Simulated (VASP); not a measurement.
# How precision settings and SCF solver change a VASP run on Na (Sodium), part 2 of 3

How sensitive are energy and pressure of Na (Sodium) to the precision settings and SCF solver? The series runs use PBE. The start is a cell from a database of measured crystal structures.

VASP 6.6.1; PBE; plane waves and PAW (Na_pv).

Still holding for the runs below: This run has no spin polarisation. Its electron count is odd, so without a moment it is a metal by construction. The k-mesh is coarse for a metal.

So far. Step 6 (Precision settings: PREC = Accurate): Against the first of the series the energy moves by +12.21 meV an atom and the pressure by -0.50 GPa, after 9 cycles in 1.2 s. Step 7 (Precision settings: LREAL = Auto): Against PREC = Accurate, on which this run builds, the energy moves by -0.10 meV an atom while the pressure stays within 0.01 GPa, after 9 cycles in 1.6 s.

**8. Precision settings: ADDGRID on**

INCAR

```
SYSTEM = Na
PREC = Accurate
ENCUT = 400
EDIFF = 1E-06
NELM = 100
ISMEAR = -1
SIGMA = 0.05
LREAL = .FALSE.
ALGO = Normal
GGA = PE
NBANDS = 9
LORBIT = 11
LWAVE = .FALSE.
LCHARG = .FALSE.
KPAR = 2
ISIF = 2
ADDGRID = .TRUE.
```

POSCAR

```
Na
1.0
   -2.1175000000      2.1175000000      2.1175000000
    2.1175000000     -2.1175000000      2.1175000000
    2.1175000000      2.1175000000     -2.1175000000
Na
1
Direct
    0.0000000000      0.0000000000      0.0000000000
```

KPOINTS

```
Automatic mesh
0
Gamma
7 7 7
0 0 0
```

The projector-augmented-wave data sets are Na_pv (PBE family, release 64).

On the command line:

```
> mpirun -np 2 vasp_std
```

The log of the run:

```text
[... set-up lines as in an earlier step ...]
 entering main loop
       N       E                     dE             d eps       ncg     rms          rms(c)
DAV:   1     0.192339737096E+02    0.19234E+02   -0.34750E+03   360   0.537E+02
DAV:   2    -0.969896725402E+00   -0.20204E+02   -0.20155E+02   380   0.120E+02
DAV:   3    -0.131257343069E+01   -0.34268E+00   -0.34258E+00   451   0.198E+01
DAV:   4    -0.131459687958E+01   -0.20234E-02   -0.20233E-02   435   0.136E+00
DAV:   5    -0.131462664141E+01   -0.29762E-04   -0.29762E-04   434   0.149E-01    0.207E-01
DAV:   6    -0.131435562564E+01    0.27102E-03   -0.51261E-04   458   0.294E-01    0.139E-01
DAV:   7    -0.131419731326E+01    0.15831E-03   -0.10310E-03   381   0.343E-01    0.148E-02
DAV:   8    -0.131418916495E+01    0.81483E-05   -0.43727E-05   453   0.117E-01    0.291E-03
DAV:   9    -0.131418908411E+01    0.80836E-07   -0.40638E-07   253   0.928E-03
   1 F= -.13141891E+01 E0= -.13117516E+01  d E =-.487496E-02
```

It took 1.6 s on 2 MPI ranks of Intel Xeon 6975P-C (Granite Rapids), shared host; peak memory 0.28 GiB.

From OUTCAR (step 8):

```text
  Total       -0.0954015     -0.0954015     -0.0954015     -0.0000000     -0.0000000      0.0000000
  in kB       -4.0247188     -4.0247188     -4.0247188     -0.0000000     -0.0000000      0.0000000
  external PRESSURE =      -4.0247188 kB  Pullay stress =       0.0000000 kB

 POSITION                                       TOTAL-FORCE (eV/Angst)
 -----------------------------------------------------------------------------------
      0.00000      0.00000      0.00000         0.000000     -0.000000      0.000000
 -----------------------------------------------------------------------------------
    total drift:                                0.000000      0.000000      0.000000

  FREE ENERGIE OF THE ION-ELECTRON SYSTEM (eV)
  ---------------------------------------------------
  free  energy   TOTEN  =        -1.3141890841 eV

  energy  without entropy=       -1.3093141209  energy(sigma->0) =       -1.31175160

[... 2 parts as in an earlier step ...]

[... 1 further part left out ...]
[key lines of the parts left out:]
E-fermi :   0.2079
```

Against PREC = Accurate, on which this run builds, the energy stays within 0.01 meV an atom and the pressure within 0.01 GPa, after 9 cycles in 1.6 s.

**9. Precision settings: LASPH on**

Edit INCAR of step 8 so:

```diff
@@ -16,2 +16,2 @@
 ISIF = 2
-ADDGRID = .TRUE.
+LASPH = .TRUE.
```

POSCAR is that of step 8.

KPOINTS is that of step 8.

On the command line:

```
> mpirun -np 2 vasp_std
```

The log of the run:

```text
[... set-up lines as in an earlier step ...]
 entering main loop
       N       E                     dE             d eps       ncg     rms          rms(c)
[... 1 cycle as in an earlier step ...]
DAV:   2    -0.969865898085E+00   -0.20204E+02   -0.20155E+02   380   0.120E+02
DAV:   3    -0.131254261736E+01   -0.34268E+00   -0.34258E+00   451   0.198E+01
DAV:   4    -0.131456606607E+01   -0.20234E-02   -0.20233E-02   435   0.136E+00
DAV:   5    -0.131459582785E+01   -0.29762E-04   -0.29762E-04   434   0.149E-01    0.207E-01
DAV:   6    -0.131435272215E+01    0.24311E-03   -0.51242E-04   458   0.294E-01    0.139E-01
DAV:   7    -0.131419419965E+01    0.15852E-03   -0.10300E-03   381   0.342E-01    0.148E-02
[... 1 cycle as in an earlier step ...]
DAV:   9    -0.131418603541E+01    0.78085E-07   -0.41282E-07   253   0.938E-03
   1 F= -.13141860E+01 E0= -.13117486E+01  d E =-.487496E-02
```

Wall time 1.4 s (2 MPI ranks); peak memory 0.22 GiB; 1.8 s of CPU time.

OUTCAR, selected parts (step 9):

```text
  Total       -0.0959704     -0.0959704     -0.0959704      0.0000000     -0.0000000      0.0000000
  in kB       -4.0487194     -4.0487194     -4.0487194      0.0000000     -0.0000000      0.0000000
  external PRESSURE =      -4.0487194 kB  Pullay stress =       0.0000000 kB

 POSITION                                       TOTAL-FORCE (eV/Angst)
 -----------------------------------------------------------------------------------
      0.00000      0.00000      0.00000         0.000000      0.000000     -0.000000
 -----------------------------------------------------------------------------------
    total drift:                               -0.000000      0.000000     -0.000000

  FREE ENERGIE OF THE ION-ELECTRON SYSTEM (eV)
  ---------------------------------------------------
  free  energy   TOTEN  =        -1.3141860354 eV

  energy  without entropy=       -1.3093110741  energy(sigma->0) =       -1.31174855

[... 2 parts as in an earlier step ...]

[... 1 further part left out ...]
[key lines of the parts left out:]
E-fermi :   0.2079
```

Against PREC = Accurate, on which this run builds, the energy stays within 0.01 meV an atom and the pressure within 0.01 GPa, after 9 cycles in 1.4 s.

**10. The precision settings series as a table**

This step: convergence of PBE results with the precision; plane waves and PAW (VASP 6.6.1).

No new run; the numbers come from the runs before.

Differences are taken from the run with PREC = Normal. Results of the series, by row:

```tsv
setting	status	energy less the reference (meV/atom)	pressure (GPa)	SCF cycles	wall time (s)
PREC = Low	converged	-11.87	0.095	10	1.4
PREC = Medium	converged	-1.236	-0.3224	9	1.2
PREC = Normal	converged	0	-0.4144	9	1.2
PREC = Single	converged	-1.24	-0.322	9	1.2
PREC = Accurate	converged	0.3436	-0.4049	9	1.2
LREAL = Auto	converged	0.2424	-0.4047	9	1.6
ADDGRID = .TRUE.	converged	0.3406	-0.4025	9	1.6
LASPH = .TRUE.	converged	0.3436	-0.4049	9	1.4
```

**11. SCF solver: ALGO = Normal**

This step: PBE; plane waves and PAW (Na_pv) (VASP 6.6.1).

All solvers should reach one answer; they differ in cycles and robustness.

Edit INCAR of step 9 so:

```diff
@@ -16,2 +16 @@
 ISIF = 2
-LASPH = .TRUE.
```

POSCAR is that of step 9.

KPOINTS is that of step 9.

On the command line:

```
> mpirun -np 2 vasp_std
```

The log of the run:

```text
[... set-up lines as in an earlier step ...]
 entering main loop
       N       E                     dE             d eps       ncg     rms          rms(c)
[... 9 cycles as in an earlier step ...]
   1 F= -.13141860E+01 E0= -.13117486E+01  d E =-.487496E-02
```

Run time: 1.2 s. Hardware: 2 MPI ranks; peak memory 0.22 GiB.

OUTCAR, selected parts (step 11):

```text
   NELECT =       7.0000    total number of electrons

 E-fermi :   0.2079

 k-point     1 :       0.0000    0.0000    0.0000
  band No.  band energies     occupation
      1     -24.6568      2.00000
      2     -24.6568      2.00000
      3     -24.6568      2.00000
      4      -2.9689      2.00000
      5      11.8345      0.00000
      6      11.8345      0.00000
      7      11.8345      0.00000
      8      12.8223      0.00000
      9      12.8224      0.00000

[... 12 parts as in an earlier step ...]

[... 9 further parts left out ...]
```

The series starts at -1.3117 eV an atom and -0.40 GPa, after 9 cycles in 1.2 s.

**12. SCF solver: ALGO = Fast**

Edit INCAR of step 11 so:

```diff
@@ -8,3 +8,3 @@
 LREAL = .FALSE.
-ALGO = Normal
+ALGO = Fast
 GGA = PE
```

POSCAR is that of step 11.

KPOINTS is that of step 11.

On the command line:

```
> mpirun -np 2 vasp_std
```

The log of the run:

```text
[... set-up lines as in an earlier step ...]
 entering main loop
       N       E                     dE             d eps       ncg     rms          rms(c)
[... 5 cycles as in an earlier step ...]
RMM:   6    -0.131435071187E+01    0.24512E-03   -0.27288E-04   466   0.194E-01    0.139E-01
RMM:   7    -0.131418214212E+01    0.16857E-03   -0.60548E-04   471   0.248E-01    0.153E-02
RMM:   8    -0.131418274399E+01   -0.60187E-06   -0.14032E-04   473   0.226E-01    0.441E-03
RMM:   9    -0.131418551922E+01   -0.27752E-05   -0.29183E-05   508   0.658E-02    0.272E-03
RMM:  10    -0.131418542662E+01    0.92593E-07   -0.91072E-06   486   0.564E-02
   1 F= -.13141854E+01 E0= -.13117479E+01  d E =-.487499E-02
```

Elapsed: 1.4 s, on 2 MPI ranks; peak memory 0.22 GiB; 1.8 s of CPU time.

OUTCAR, selected parts (step 12):

```text
  Total       -0.1102520     -0.1102520     -0.1102520      0.0000000      0.0000000      0.0000000
  in kB       -4.6512178     -4.6512178     -4.6512178      0.0000000      0.0000000      0.0000000
  external PRESSURE =      -4.6512178 kB  Pullay stress =       0.0000000 kB

  FREE ENERGIE OF THE ION-ELECTRON SYSTEM (eV)
  ---------------------------------------------------
  free  energy   TOTEN  =        -1.3141854266 eV

  energy  without entropy=       -1.3093104374  energy(sigma->0) =       -1.31174793

[... 3 parts as in an earlier step ...]

[... 1 further part left out ...]
[key lines of the parts left out:]
E-fermi :   0.2080
```

Against the first of the series the energy stays within 0.01 meV an atom; the pressure moves by -0.06 GPa, after 10 cycles in 1.4 s.

**13. SCF solver: ALGO = VeryFast**

Edit INCAR of step 12 so:

```diff
@@ -8,3 +8,3 @@
 LREAL = .FALSE.
-ALGO = Fast
+ALGO = VeryFast
 GGA = PE
```

POSCAR is that of step 12.

KPOINTS is that of step 12.

On the command line:

```
> mpirun -np 2 vasp_std
```

The log of the run:

```text
[... set-up lines as in an earlier step ...]
 entering main loop
       N       E                     dE             d eps       ncg     rms          rms(c)
RMM:   1     0.620241984492E+02    0.62024E+02   -0.16826E+03   180   0.424E+02
RMM:   2    -0.232668269194E+01   -0.64351E+02   -0.87847E+02   180   0.166E+02
RMM:   3     0.454822654975E+00    0.27815E+01   -0.11091E+02   180   0.100E+02
RMM:   4    -0.103144258382E+01   -0.14863E+01   -0.21151E+01   180   0.483E+01
[...]
RMM:  15    -0.131418258863E+01   -0.95101E-06   -0.14046E-04   504   0.226E-01    0.439E-03
RMM:  16    -0.131418547740E+01   -0.28888E-05   -0.29999E-05   531   0.670E-02    0.273E-03
RMM:  17    -0.131418540433E+01    0.73067E-07   -0.93159E-06   496   0.568E-02
   1 F= -.13141854E+01 E0= -.13117479E+01  d E =-.487499E-02
```

Wall time 1.6 s (2 MPI ranks); peak memory 0.22 GiB; 2.3 s of CPU time.

OUTCAR, selected parts (step 13):

```text
  Total       -0.1103091     -0.1103091     -0.1103091     -0.0000000      0.0000000     -0.0000000
  in kB       -4.6536293     -4.6536293     -4.6536293     -0.0000000      0.0000000     -0.0000000
  external PRESSURE =      -4.6536293 kB  Pullay stress =       0.0000000 kB

  FREE ENERGIE OF THE ION-ELECTRON SYSTEM (eV)
  ---------------------------------------------------
  free  energy   TOTEN  =        -1.3141854043 eV

  energy  without entropy=       -1.3093104149  energy(sigma->0) =       -1.31174791

[... 3 parts as in an earlier step ...]

[... 1 further part left out ...]
[key lines of the parts left out:]
E-fermi :   0.2080
```

Against the first of the series the energy stays within 0.01 meV an atom; the pressure moves by -0.06 GPa, after 17 cycles in 1.6 s.

**14. SCF solver: ALGO = All**

Edit INCAR of step 13 so:

```diff
@@ -8,3 +8,3 @@
 LREAL = .FALSE.
-ALGO = VeryFast
+ALGO = All
 GGA = PE
```

POSCAR is that of step 13.

KPOINTS is that of step 13.

On the command line:

```
> mpirun -np 2 vasp_std
```

The log of the run:

```text
[... set-up lines as in an earlier step ...]
 entering main loop
       N       E                     dE             d eps       ncg     rms           ort
DAV:   1     0.192340064870E+02    0.19234E+02   -0.32736E+03   180   0.752E+02
DAV:   2    -0.969865898084E+00   -0.20204E+02   -0.20155E+02   180   0.120E+02
DAV:   3    -0.131254261737E+01   -0.34268E+00   -0.34258E+00   180   0.198E+01
DAV:   4    -0.131456606610E+01   -0.20234E-02   -0.20233E-02   180   0.136E+00
DAV:   5    -0.131459582786E+01   -0.29762E-04   -0.29762E-04   180   0.149E-01
SDA:   6    -0.131381552185E+01    0.78031E-03   -0.29762E-04   180   0.178E-02   0.000E+00
 gam= 0.000 g(H,U,f)=  0.152E-02 0.260E-03 0.159E-08 ort(H,U,f) = 0.000E+00 0.000E+00 0.000E+00
 gam= 0.000 trial= 0.400  step=  0.2549 mean=  0.4000
CGA:   7    -0.131404224373E+01   -0.22672E-03   -0.22626E-03   180   0.254E-03  -0.756E-05
 gam= 0.143 g(H,U,f)=  0.155E-03 0.993E-04 0.998E-09 ort(H,U,f) =-0.168E-03 0.160E-03 0.126E-08
 gam= 0.143 trial= 0.385  step=  0.9246 mean=  0.3855
CGA:   8    -0.131415963238E+01   -0.11739E-03   -0.11713E-03   180   0.559E-04   0.104E-05
 gam= 0.220 g(H,U,f)=  0.390E-04 0.168E-04 0.276E-09 ort(H,U,f) =-0.489E-04 0.500E-04 0.619E-09
 gam= 0.220 trial= 0.439  step=  0.7219 mean=  0.4394
CGA:   9    -0.131417996040E+01   -0.20328E-04   -0.20244E-04   180   0.191E-04   0.592E-06
 gam= 0.342 g(H,U,f)=  0.166E-04 0.252E-05 0.602E-10 ort(H,U,f) =-0.101E-04 0.107E-04 0.193E-09
 gam= 0.342 trial= 0.468  step=  0.5069 mean=  0.4676
CGA:  10    -0.131418484563E+01   -0.48852E-05   -0.48973E-05   180   0.348E-05  -0.621E-06
 gam= 0.182 g(H,U,f)=  0.343E-05 0.538E-07 0.959E-11 ort(H,U,f) =-0.118E-05 0.564E-06 0.503E-10
 gam= 0.182 trial= 0.472  step=  0.4827 mean=  0.4716
CGA:  11    -0.131418565979E+01   -0.81416E-06   -0.81337E-06   180   0.652E-06   0.143E-06
 gam= 0.187 g(H,U,f)=  0.638E-06 0.141E-07 0.291E-11 ort(H,U,f) = 0.833E-07 0.601E-07 0.103E-10
 gam= 0.187 trial= 0.473  step=  0.5436 mean=  0.4727
 final diagonalization occupied
   1 F= -.13141857E+01 E0= -.13117482E+01  d E =-.487494E-02
```

Run time: 1.8 s. Hardware: 2 MPI ranks; peak memory 0.23 GiB; 2.5 s of CPU time.

From OUTCAR (step 14):

```text
  Total       -0.0884704     -0.0884704     -0.0884704     -0.0000000      0.0000000     -0.0000000
  in kB       -3.7323173     -3.7323173     -3.7323173     -0.0000000      0.0000000     -0.0000000
  external PRESSURE =      -3.7323173 kB  Pullay stress =       0.0000000 kB

 POSITION                                       TOTAL-FORCE (eV/Angst)
 -----------------------------------------------------------------------------------
      0.00000      0.00000      0.00000         0.000000      0.000000      0.000000
 -----------------------------------------------------------------------------------
    total drift:                               -0.000000      0.000000     -0.000000

  FREE ENERGIE OF THE ION-ELECTRON SYSTEM (eV)
  ---------------------------------------------------
  free  energy   TOTEN  =        -1.3141856598 eV

  energy  without entropy=       -1.3093107150  energy(sigma->0) =       -1.31174819

[... 2 parts as in an earlier step ...]

[... 1 further part left out ...]
[key lines of the parts left out:]
E-fermi :   0.2090
```

Against the first of the series the energy stays within 0.01 meV an atom; the pressure moves by +0.03 GPa, after 11 cycles in 1.8 s.

**15. SCF solver: ALGO = Damped**

Edit INCAR of step 14 so:

```diff
@@ -8,3 +8,3 @@
 LREAL = .FALSE.
-ALGO = All
+ALGO = Damped
 GGA = PE
```

POSCAR is that of step 14.

KPOINTS is that of step 14.

On the command line:

```
> mpirun -np 2 vasp_std
```

The log of the run:

```text
[... set-up lines as in an earlier step ...]
 entering main loop
       N       E                     dE             d eps       ncg     rms           ort
DAV:   1     0.625948277217E+02    0.62595E+02   -0.29509E+03   180   0.752E+02
DAV:   2     0.683727218868E+01   -0.55758E+02   -0.55576E+02   180   0.217E+02
DAV:   3    -0.712451442974E+00   -0.75497E+01   -0.75416E+01   180   0.871E+01
DAV:   4    -0.130714007622E+01   -0.59469E+00   -0.59432E+00   180   0.247E+01
[...]
DMP:  11    -0.131418225756E+01   -0.46862E-05   -0.58859E-05   180   0.136E-04   0.296E-05
DMP:  12    -0.131418520158E+01   -0.29440E-05   -0.71169E-06   180   0.158E-05   0.520E-06
DMP:  13    -0.131418543982E+01   -0.23824E-06   -0.57878E-06   180   0.164E-05  -0.493E-06
 final diagonalization occupied
   1 F= -.13141854E+01 E0= -.13117479E+01  d E =-.487502E-02
```

It took 1.8 s on 2 MPI ranks; peak memory 0.22 GiB; 2.2 s of CPU time.

Parts of OUTCAR (step 15):

```text
  Total       -0.0810984     -0.0810984     -0.0810984      0.0000000     -0.0000000      0.0000000
  in kB       -3.4213130     -3.4213130     -3.4213130      0.0000000     -0.0000000      0.0000000
  external PRESSURE =      -3.4213130 kB  Pullay stress =       0.0000000 kB

 POSITION                                       TOTAL-FORCE (eV/Angst)
 -----------------------------------------------------------------------------------
      0.00000      0.00000      0.00000         0.000000      0.000000      0.000000
 -----------------------------------------------------------------------------------
    total drift:                               -0.000000      0.000000      0.000000

  FREE ENERGIE OF THE ION-ELECTRON SYSTEM (eV)
  ---------------------------------------------------
  free  energy   TOTEN  =        -1.3141854398 eV

  energy  without entropy=       -1.3093104239  energy(sigma->0) =       -1.31174793

[... 2 parts as in an earlier step ...]

[... 1 further part left out ...]
[key lines of the parts left out:]
E-fermi :   0.2080
```

Against the first of the series the energy stays within 0.01 meV an atom; the pressure moves by +0.06 GPa, after 13 cycles in 1.8 s.

**16. SCF solver: AMIX = 0.1, BMIX = 0.01**

Edit INCAR of step 15 so:

```diff
@@ -8,3 +8,3 @@
 LREAL = .FALSE.
-ALGO = Damped
+ALGO = Normal
 GGA = PE
@@ -16 +16,3 @@
 ISIF = 2
+AMIX = 0.1
+BMIX = 0.01
```

POSCAR is that of step 15.

KPOINTS is that of step 15.

On the command line:

```
> mpirun -np 2 vasp_std
```

The log of the run:

```text
[... set-up lines as in an earlier step ...]
 entering main loop
       N       E                     dE             d eps       ncg     rms          rms(c)
[... 5 cycles as in an earlier step ...]
DAV:   6    -0.131445270180E+01    0.14313E-03   -0.61454E-05   508   0.107E-01    0.186E-01
DAV:   7    -0.131425142494E+01    0.20128E-03   -0.30888E-03   380   0.708E-01    0.441E-02
DAV:   8    -0.131419904054E+01    0.52384E-04   -0.13049E-04   435   0.207E-01    0.156E-02
DAV:   9    -0.131418582623E+01    0.13214E-04   -0.66068E-05   390   0.141E-01    0.305E-03
DAV:  10    -0.131418604627E+01   -0.22004E-06   -0.22016E-07   237   0.670E-03
   1 F= -.13141860E+01 E0= -.13117486E+01  d E =-.487496E-02
```

It took 1.8 s on 2 MPI ranks; peak memory 0.23 GiB.

From OUTCAR (step 16):

```text
  Total       -0.1006196     -0.1006196     -0.1006196      0.0000000      0.0000000      0.0000000
  in kB       -4.2448541     -4.2448541     -4.2448541      0.0000000      0.0000000      0.0000000
  external PRESSURE =      -4.2448541 kB  Pullay stress =       0.0000000 kB

  FREE ENERGIE OF THE ION-ELECTRON SYSTEM (eV)
  ---------------------------------------------------
  free  energy   TOTEN  =        -1.3141860463 eV

  energy  without entropy=       -1.3093110877  energy(sigma->0) =       -1.31174857

[... 3 parts as in an earlier step ...]

[... 1 further part left out ...]
[key lines of the parts left out:]
E-fermi :   0.2080
```

Against the first of the series the energy stays within 0.01 meV an atom; the pressure moves by -0.02 GPa, after 10 cycles in 1.8 s.

[end of part 2 of 3]

[Lines on the potential files, build, host, timing and source positions are cut from VASP's logs without a mark.]

[Logs are printed without paths, hosts, clocks, repeated set-up lines and the standing remarks that a program may print on its own settings, such as how far it seeks lower states.]

[Hosts, paths, dates, database ids (printed as entryN), source tags and the programs' standing remarks are cut or masked in the printed files.]

[A measured line is paired with the nearest computed mode of its activity, which favours agreement.]

[In band tables of VASP the shares of atoms and orbitals are scaled to a sum of 1 inside the atoms' spheres.]
